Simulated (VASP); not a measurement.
# W3Se4S2 in VASP: single point with PBEsol

Aim: the single point of W3Se4S2 with PBEsol.

Everything below comes from runs of VASP 6.6.1. Logs are shortened: lines on timing, memory, paths and dates and some standing lists are left out, and cuts for length are marked.

## 1. The cell of the first run

The cell holds a slab with vacuum, 9 atoms: a = 3.275 Å, b = 3.275 Å, c = 30.255 Å, α = 90.00°, β = 90.00°, γ = 120.00°.

## 2. Single point, PBEsol

File INCAR:

```
SYSTEM = W3Se4S2
PREC     = Accurate       ! precision mode
ENCUT    = 520            ! plane-wave cutoff, eV
EDIFF    = 1E-6           ! SCF threshold, eV
ISMEAR   = -1             ! smearing method
SIGMA    = 0.05           ! smearing width, eV
LREAL    = .False.        ! projectors in reciprocal space
LASPH    = .True.         ! aspherical terms in the spheres
NELM     = 60             ! most SCF steps
ALGO     = Normal         ! electronic algorithm
ISIF     = 2              ! what is computed and relaxed
LWAVE    = .False.        ! write WAVECAR
LCHARG   = .True.         ! write CHGCAR
GGA      = PS             ! functional
LELF     = .True.         ! ELF
LVHAR    = .True.       
NBANDS   = 49             ! bands
```

File KPOINTS:

```
Automatic mesh
0
Gamma
  9 9 1
  0 0 0
```

File POSCAR:

```
W3Se4S2
1.0
    3.2749581521      0.0000000000      0.0000000000
   -1.6374790761      2.8361969561      0.0000000000
    0.0000000000      0.0000000000     30.2547770000
W Se S
3 4 2
Direct
    0.3333333333      0.6666666667      0.0000000000
    0.0000000000      0.0000000000      0.2313370000
    0.0000000000      0.0000000000      0.7686630000
    0.3333333333      0.6666666667      0.2875420000
    0.3333333333      0.6666666667      0.8248640000
    0.3333333333      0.6666666667      0.1751360000
    0.3333333333      0.6666666667      0.7124580000
    0.0000000000      0.0000000000      0.9489740000
    0.0000000000      0.0000000000      0.0510260000
```

Potentials or basis: VASP PAW PBE potentials, release 64 (W_sv, Se, S).

The run is started by

```sh
$ cat potpaw_PBE.64/W_sv/POTCAR potpaw_PBE.64/Se/POTCAR potpaw_PBE.64/S/POTCAR > POTCAR
$ mpirun -np 1 vasp_std > vasp.out
```

OUTCAR:

```text
SYSTEM = W3Se4S2
   PREC = Accurate
   ENCUT = 520
   EDIFF = 1E-6
   ISMEAR = -1
   LREAL = .False.
   LASPH = .True.
   NELM = 60
   ISIF = 2
   GGA = PS

 ion  position               nearest neighbor table
   1  0.333  0.667  0.000-   8 2.44   9 2.44   8 2.44   9 2.44   8 2.44   9 2.44
   2  0.000  0.000  0.231-   6 2.54   6 2.54   6 2.54   4 2.54   4 2.54   4 2.54
   3  0.000  0.000  0.769-   5 2.54   5 2.54   5 2.54   7 2.54   7 2.54   7 2.54
   4  0.333  0.667  0.288-   2 2.54   2 2.54   2 2.54
   5  0.333  0.667  0.825-   3 2.54   3 2.54   3 2.54
   6  0.333  0.667  0.175-   2 2.54   2 2.54   2 2.54
   7  0.333  0.667  0.712-   3 2.54   3 2.54   3 2.54
   8  0.000  0.000  0.949-   1 2.44   1 2.44   1 2.44
   9  0.000  0.000  0.051-   1 2.44   1 2.44   1 2.44

  LATTYP: Found a hexagonal cell.
 ALAT       =     3.2749581521
 C/A-ratio  =     9.2382178931

  Lattice vectors:

 A1 = (   3.2749581521,   0.0000000000,   0.0000000000)
 A2 = (  -1.6374790761,   2.8361969561,   0.0000000000)
 A3 = (   0.0000000000,   0.0000000000,  30.2547770000)

Analysis of symmetry for initial positions (statically):
=====================================================================
 Subroutine PRICEL returns:
 Original cell was already a primitive cell.

 Routine SETGRP: Setting up the symmetry group for a
 hexagonal supercell.

 Subroutine GETGRP returns: Found 12 space group operations
 (whereof 12 operations were pure point group operations)
 out of a pool of 24 trial point group operations.

The static configuration has the point symmetry D_3h.

Analysis of symmetry for dynamics (positions and initial velocities):
=====================================================================
 Subroutine PRICEL returns:
 Original cell was already a primitive cell.

 Routine SETGRP: Setting up the symmetry group for a
 hexagonal supercell.

 Subroutine GETGRP returns: Found 12 space group operations
 (whereof 12 operations were pure point group operations)
 out of a pool of 24 trial point group operations.

The dynamic configuration has the point symmetry D_3h.

 Subroutine INISYM returns: Found 12 space group operations
 (whereof 12 operations are pure point group operations),
 and found     1 'primitive' translations

----------------------------------------------------------------------------------------

                                     Primitive cell

  volume of cell :     281.0193

  direct lattice vectors                    reciprocal lattice vectors
     3.274958152  0.000000000  0.000000000     0.305347413  0.176292411  0.000000000
    -1.637479076  2.836196956  0.000000000     0.000000000  0.352584822  0.000000000
     0.000000000  0.000000000 30.254777000     0.000000000  0.000000000  0.033052632

  length of vectors
     3.274958152  3.274958152 30.254777000     0.352584822  0.352584822  0.033052632

  position of ions in fractional coordinates (direct lattice)
     0.333333333  0.666666667  0.000000000
     0.000000000  0.000000000  0.231337000
     0.000000000  0.000000000  0.768663000
     0.333333333  0.666666667  0.287542000
     0.333333333  0.666666667  0.824864000
     0.333333333  0.666666667  0.175136000
     0.333333333  0.666666667  0.712458000
     0.000000000  0.000000000  0.948974000
     0.000000000  0.000000000  0.051026000

  ion indices of the primitive-cell ions
   primitive index   ion index
                 1           1
                 2           2
                 3           3
                 4           4
                 5           5
                 6           6
                 7           7
                 8           8
                 9           9

----------------------------------------------------------------------------------------

 KPOINTS: Automatic mesh

Automatic generation of k-mesh.
 Grid dimensions read from file:
 generate k-points for:    9    9    1

 Generating k-lattice:

  Cartesian coordinates                     Fractional coordinates (reciprocal lattice)
     0.033927490  0.019588046  0.000000000     0.111111111  0.000000000  0.000000000
     0.000000000  0.039176091  0.000000000     0.000000000  0.111111111  0.000000000
     0.000000000  0.000000000  0.033052632     0.000000000  0.000000000  1.000000000

  Length of vectors
     0.039176091  0.039176091  0.033052632

  Shift w.r.t. Gamma in fractional coordinates (k-lattice)
     0.000000000  0.000000000  0.000000000

 Subroutine IBZKPT returns following result:
 ===========================================

 Found     12 irreducible k-points:

 Following reciprocal coordinates:
            Coordinates               Weight
  0.000000  0.000000  0.000000      1.000000
  0.111111  0.000000  0.000000      6.000000
  0.222222  0.000000  0.000000      6.000000
  0.333333  0.000000  0.000000      6.000000
  0.444444  0.000000  0.000000      6.000000
  0.111111  0.111111  0.000000      6.000000
  0.222222  0.111111  0.000000     12.000000
  0.333333  0.111111  0.000000     12.000000
  0.444444  0.111111  0.000000      6.000000
  0.222222  0.222222  0.000000      6.000000
  0.333333  0.222222  0.000000     12.000000
  0.333333  0.333333  0.000000      2.000000
   k-points           NKPTS =     12   k-points in BZ     NKDIM =     12   number of bands    NBANDS=     49
   number of dos      NEDOS =    301   number of ions     NIONS =      9
   total plane-waves  NPLWV = 138240
   dimension x,y,z NGX =    24 NGY =   24 NGZ =  240
   dimension x,y,z NGXF=    48 NGYF=   48 NGZF=  480
   ions per type =               3   4   2
   NGX,Y,Z   is equivalent  to a cutoff of  12.18, 12.18, 13.19 a.u.
   NGXF,Y,Z  is equivalent  to a cutoff of  24.37, 24.37, 26.38 a.u.
 SYSTEM =  W3Se4S2
   PREC   = accura    normal or accurate (medium, high low for compatibility)
   ISTART =      0    job   : 0-new  1-cont  2-samecut
   ICHARG =      2    charge: 1-file 2-atom 10-const
   ISPIN  =      1    spin polarized calculation?
   LNONCOLLINEAR =      F non collinear calculations
   LSORBIT =      F    spin-orbit coupling
   LASPH  =      T    aspherical Exc in radial PAW
   ENCUT  =  520.0 eV  38.22 Ry    6.18 a.u.   6.09  6.09 56.25*2*pi/ulx,y,z
   NELM   =     60;   NELMIN=  2; NELMDL= -5     # of ELM steps
   EDIFF  = 0.1E-05   stopping-criterion for ELM
   LREAL  =      F    real-space projection
   EDIFFG = 0.1E-04   stopping-criterion for IOM
   NSW    =      0    number of steps for IOM
   IBRION =     -1    ionic relax: 0-MD 1-quasi-New 2-CG
   NFREE  =      0    steps in history (QN), initial steepest desc. (CG)
   ISIF   =      2    stress and relaxation
   ISYM   =      2    0-nonsym 1-usesym 2-fastsym
   POTIM  = 0.5000    time-step for ionic-motion
   TEBEG  =    0.0;   TEEND  =   0.0 temperature during run
   PSTRESS=    0.0 pullay stress
   NELECT =      78.0000    total number of electrons
   NUPDOWN=      -1.0000    fix difference up-down
   EMIN   =  10.00;   EMAX   =-10.00  energy-range for DOS
   EFERMI =   0.00;   METHOD = LEGACY
   ISMEAR =    -1;   SIGMA  =   0.05  broadening in eV -4-tet -1-fermi 0-gaus
   EFERMI_NEDOS =   21; number of points for ismear=-14 and -15
   IALGO  =     38    algorithm
   IMIX   =      4    mixing-type and parameters
     AMIX     =   0.40;   BMIX     =  1.00
     AMIX_MAG =   1.60;   BMIX_MAG =  1.00
  volume/ion in A,a.u.               =      31.22       210.71
  Fermi-wavevector in a.u.,A,eV,Ry     =   1.067893  2.018025 15.516017  1.140395
  Thomas-Fermi vector in A             =   2.203524
   LORBIT       =      0    0 simple, 1 ext, 2 COOP (PROOUT), +10 PAW based schemes
   GGA     = PS    functional components
   LHFCALC =     F    Hartree Fock is set to
   AEXX    =    0.0000 exact exchange contribution
   IVDW    =     0    specifies the selected vdW correction
   LEPSILON=     F    determine dielectric tensor
   LRPA    =     F    only Hartree local field effects (RPA)
 non-spin polarized calculation
  energy-cutoff  :      520.00
  volume of cell :      281.02
 maximum number of plane-waves:      7636
   NGX = 13   NGY = 13   NGZ =113

 number of electron      77.9999991 magnetization

 Free energy of the ion-electron system (eV)
  ---------------------------------------------------
  ext. energy  EPLUGINS =         0.00000000
  ---------------------------------------------------
  free energy    TOTEN  =       -71.57798608 eV

  energy without entropy =      -71.57795087  energy(sigma->0) =      -71.57796848

 E-fermi :   2.3995     XC(G=0):  -7.3699

 val. band max:        2.0110596596   @ k =   0.3333   0.3333   0.0000
 cond. band min:       2.7535452378   @ k =   0.3333   0.3333   0.0000
 fundamental gap:      0.7424855782
 Fermi energy:         2.3995151537

 k-point     1 :       0.0000    0.0000    0.0000
  band No.  band energies     occupation
      1     -72.7697      2.00000
      2     -71.9855      2.00000
      3     -71.9855      2.00000
      4     -36.9452      2.00000
      5     -36.8767      2.00000
      6     -36.8767      2.00000
[... 41 lines left out ...]
     48       5.1614      0.00000
     49       5.1615      0.00000

 k-point     2 :       0.1111    0.0000    0.0000
  band No.  band energies     occupation
      1     -72.7685      2.00000
      2     -71.9842      2.00000
      3     -71.9842      2.00000
      4     -36.9400      2.00000
      5     -36.9060      2.00000
      6     -36.8836      2.00000
[... 41 lines left out ...]
     48       4.9289      0.00000
     49       4.9292      0.00000

 k-point     3 :       0.2222    0.0000    0.0000
  band No.  band energies     occupation
      1     -72.7652      2.00000
      2     -71.9810      2.00000
      3     -71.9809      2.00000
      4     -36.9796      2.00000
      5     -36.9269      2.00000
      6     -36.9010      2.00000
[... 41 lines left out ...]
     48       4.7271      0.00000
     49       5.0266      0.00000

 k-point     4 :       0.3333    0.0000    0.0000
  band No.  band energies     occupation
      1     -72.7615      2.00000
      2     -71.9773      2.00000
      3     -71.9773      2.00000
      4     -37.0620      2.00000
      5     -36.9207      2.00000
      6     -36.9120      2.00000
[... 353 lines left out ...]
     48       4.9149      0.00000
     49       5.9991      0.00000

 k-point    11 :       0.3333    0.2222    0.0000
  band No.  band energies     occupation
      1     -72.7581      2.00000
      2     -71.9738      2.00000
      3     -71.9738      2.00000
      4     -37.0862      2.00000
      5     -36.9927      2.00000
      6     -36.8979      2.00000
[... 41 lines left out ...]
     48       5.1616      0.00000
     49       6.0733      0.00000

 k-point    12 :       0.3333    0.3333    0.0000
  band No.  band energies     occupation
      1     -72.7574      2.00000
      2     -71.9732      2.00000
      3     -71.9732      2.00000
      4     -37.0618      2.00000
      5     -37.0351      2.00000
      6     -36.8953      2.00000
[... 41 lines left out ...]
     48       5.5057      0.00000
     49       6.3406      0.00000

------------------------ aborting loop because EDIFF is reached ----------------------------------------

  FORCE on cell =-STRESS in cart. coord.  units (eV):
  Direction    XX          YY          ZZ          XY          YZ          ZX
  --------------------------------------------------------------------------------------
  -------------------------------------------------------------------------------------
  Total       -5.4178797     -5.4178797     -4.5327688      0.0000000      0.0000000     -0.0000000
  in kB      -30.8889997    -30.8889997    -25.8427099      0.0000000      0.0000000     -0.0000000
  external PRESSURE =     -29.2069031 kB  Pullay stress =       0.0000000 kB

 VOLUME and BASIS-vectors are now :
 -----------------------------------------------------------------------------
  energy-cutoff  :      520.00
  volume of cell :      281.02
      direct lattice vectors                 reciprocal lattice vectors
     3.274958152  0.000000000  0.000000000     0.305347413  0.176292411  0.000000000
    -1.637479076  2.836196956  0.000000000     0.000000000  0.352584822  0.000000000
     0.000000000  0.000000000 30.254777000     0.000000000  0.000000000  0.033052632

 POSITION                                       TOTAL-FORCE (eV/Angst)
 -----------------------------------------------------------------------------------
     -0.00000      1.89080      0.00000        -0.000000     -0.000000      0.000000
      0.00000      0.00000      6.99905         0.000000     -0.000000      0.006226
      0.00000      0.00000     23.25573        -0.000000     -0.000000     -0.006226
     -0.00000      1.89080      8.69952         0.000000     -0.000000     -0.450775
     -0.00000      1.89080     24.95608         0.000000     -0.000000     -0.414406
     -0.00000      1.89080      5.29870         0.000000      0.000000      0.414406
     -0.00000      1.89080     21.55526        -0.000000      0.000000      0.450775
      0.00000      0.00000     28.71100         0.000000     -0.000000      0.362345
      0.00000      0.00000      1.54378         0.000000     -0.000000     -0.362345
 -----------------------------------------------------------------------------------
    total drift:                                0.000001     -0.000000     -0.000000

  FREE ENERGIE OF THE ION-ELECTRON SYSTEM (eV)
  ---------------------------------------------------
  free  energy   TOTEN  =       -71.5779860813 eV

  energy  without entropy=      -71.5779508708  energy(sigma->0) =      -71.57796848
```

Wall time 2.2 min (1 thread of Intel Xeon 6975P-C (Granite Rapids), shared host); peak memory 0.45 GiB.

What came out:

* Free energy: -71.5780 eV
* Largest force: 0.451 eV/Å
* Band gap on the k mesh: 0.74 eV

Forces in eV/Å, atoms in the order of the input:
```
W    0.000  0.000  0.000
W    0.000  0.000  0.006
W    0.000  0.000 -0.006
Se   0.000  0.000 -0.451
Se   0.000  0.000 -0.414
Se   0.000  0.000  0.414
Se   0.000  0.000  0.451
S    0.000  0.000  0.362
S    0.000  0.000 -0.362
```

Caveat: there is no dipole correction, which matters where the two faces differ; the PAW data sets were made with another functional, which shifts forces and pressure a little; spin-orbit coupling is left out, which moves the levels of the heavy elements.
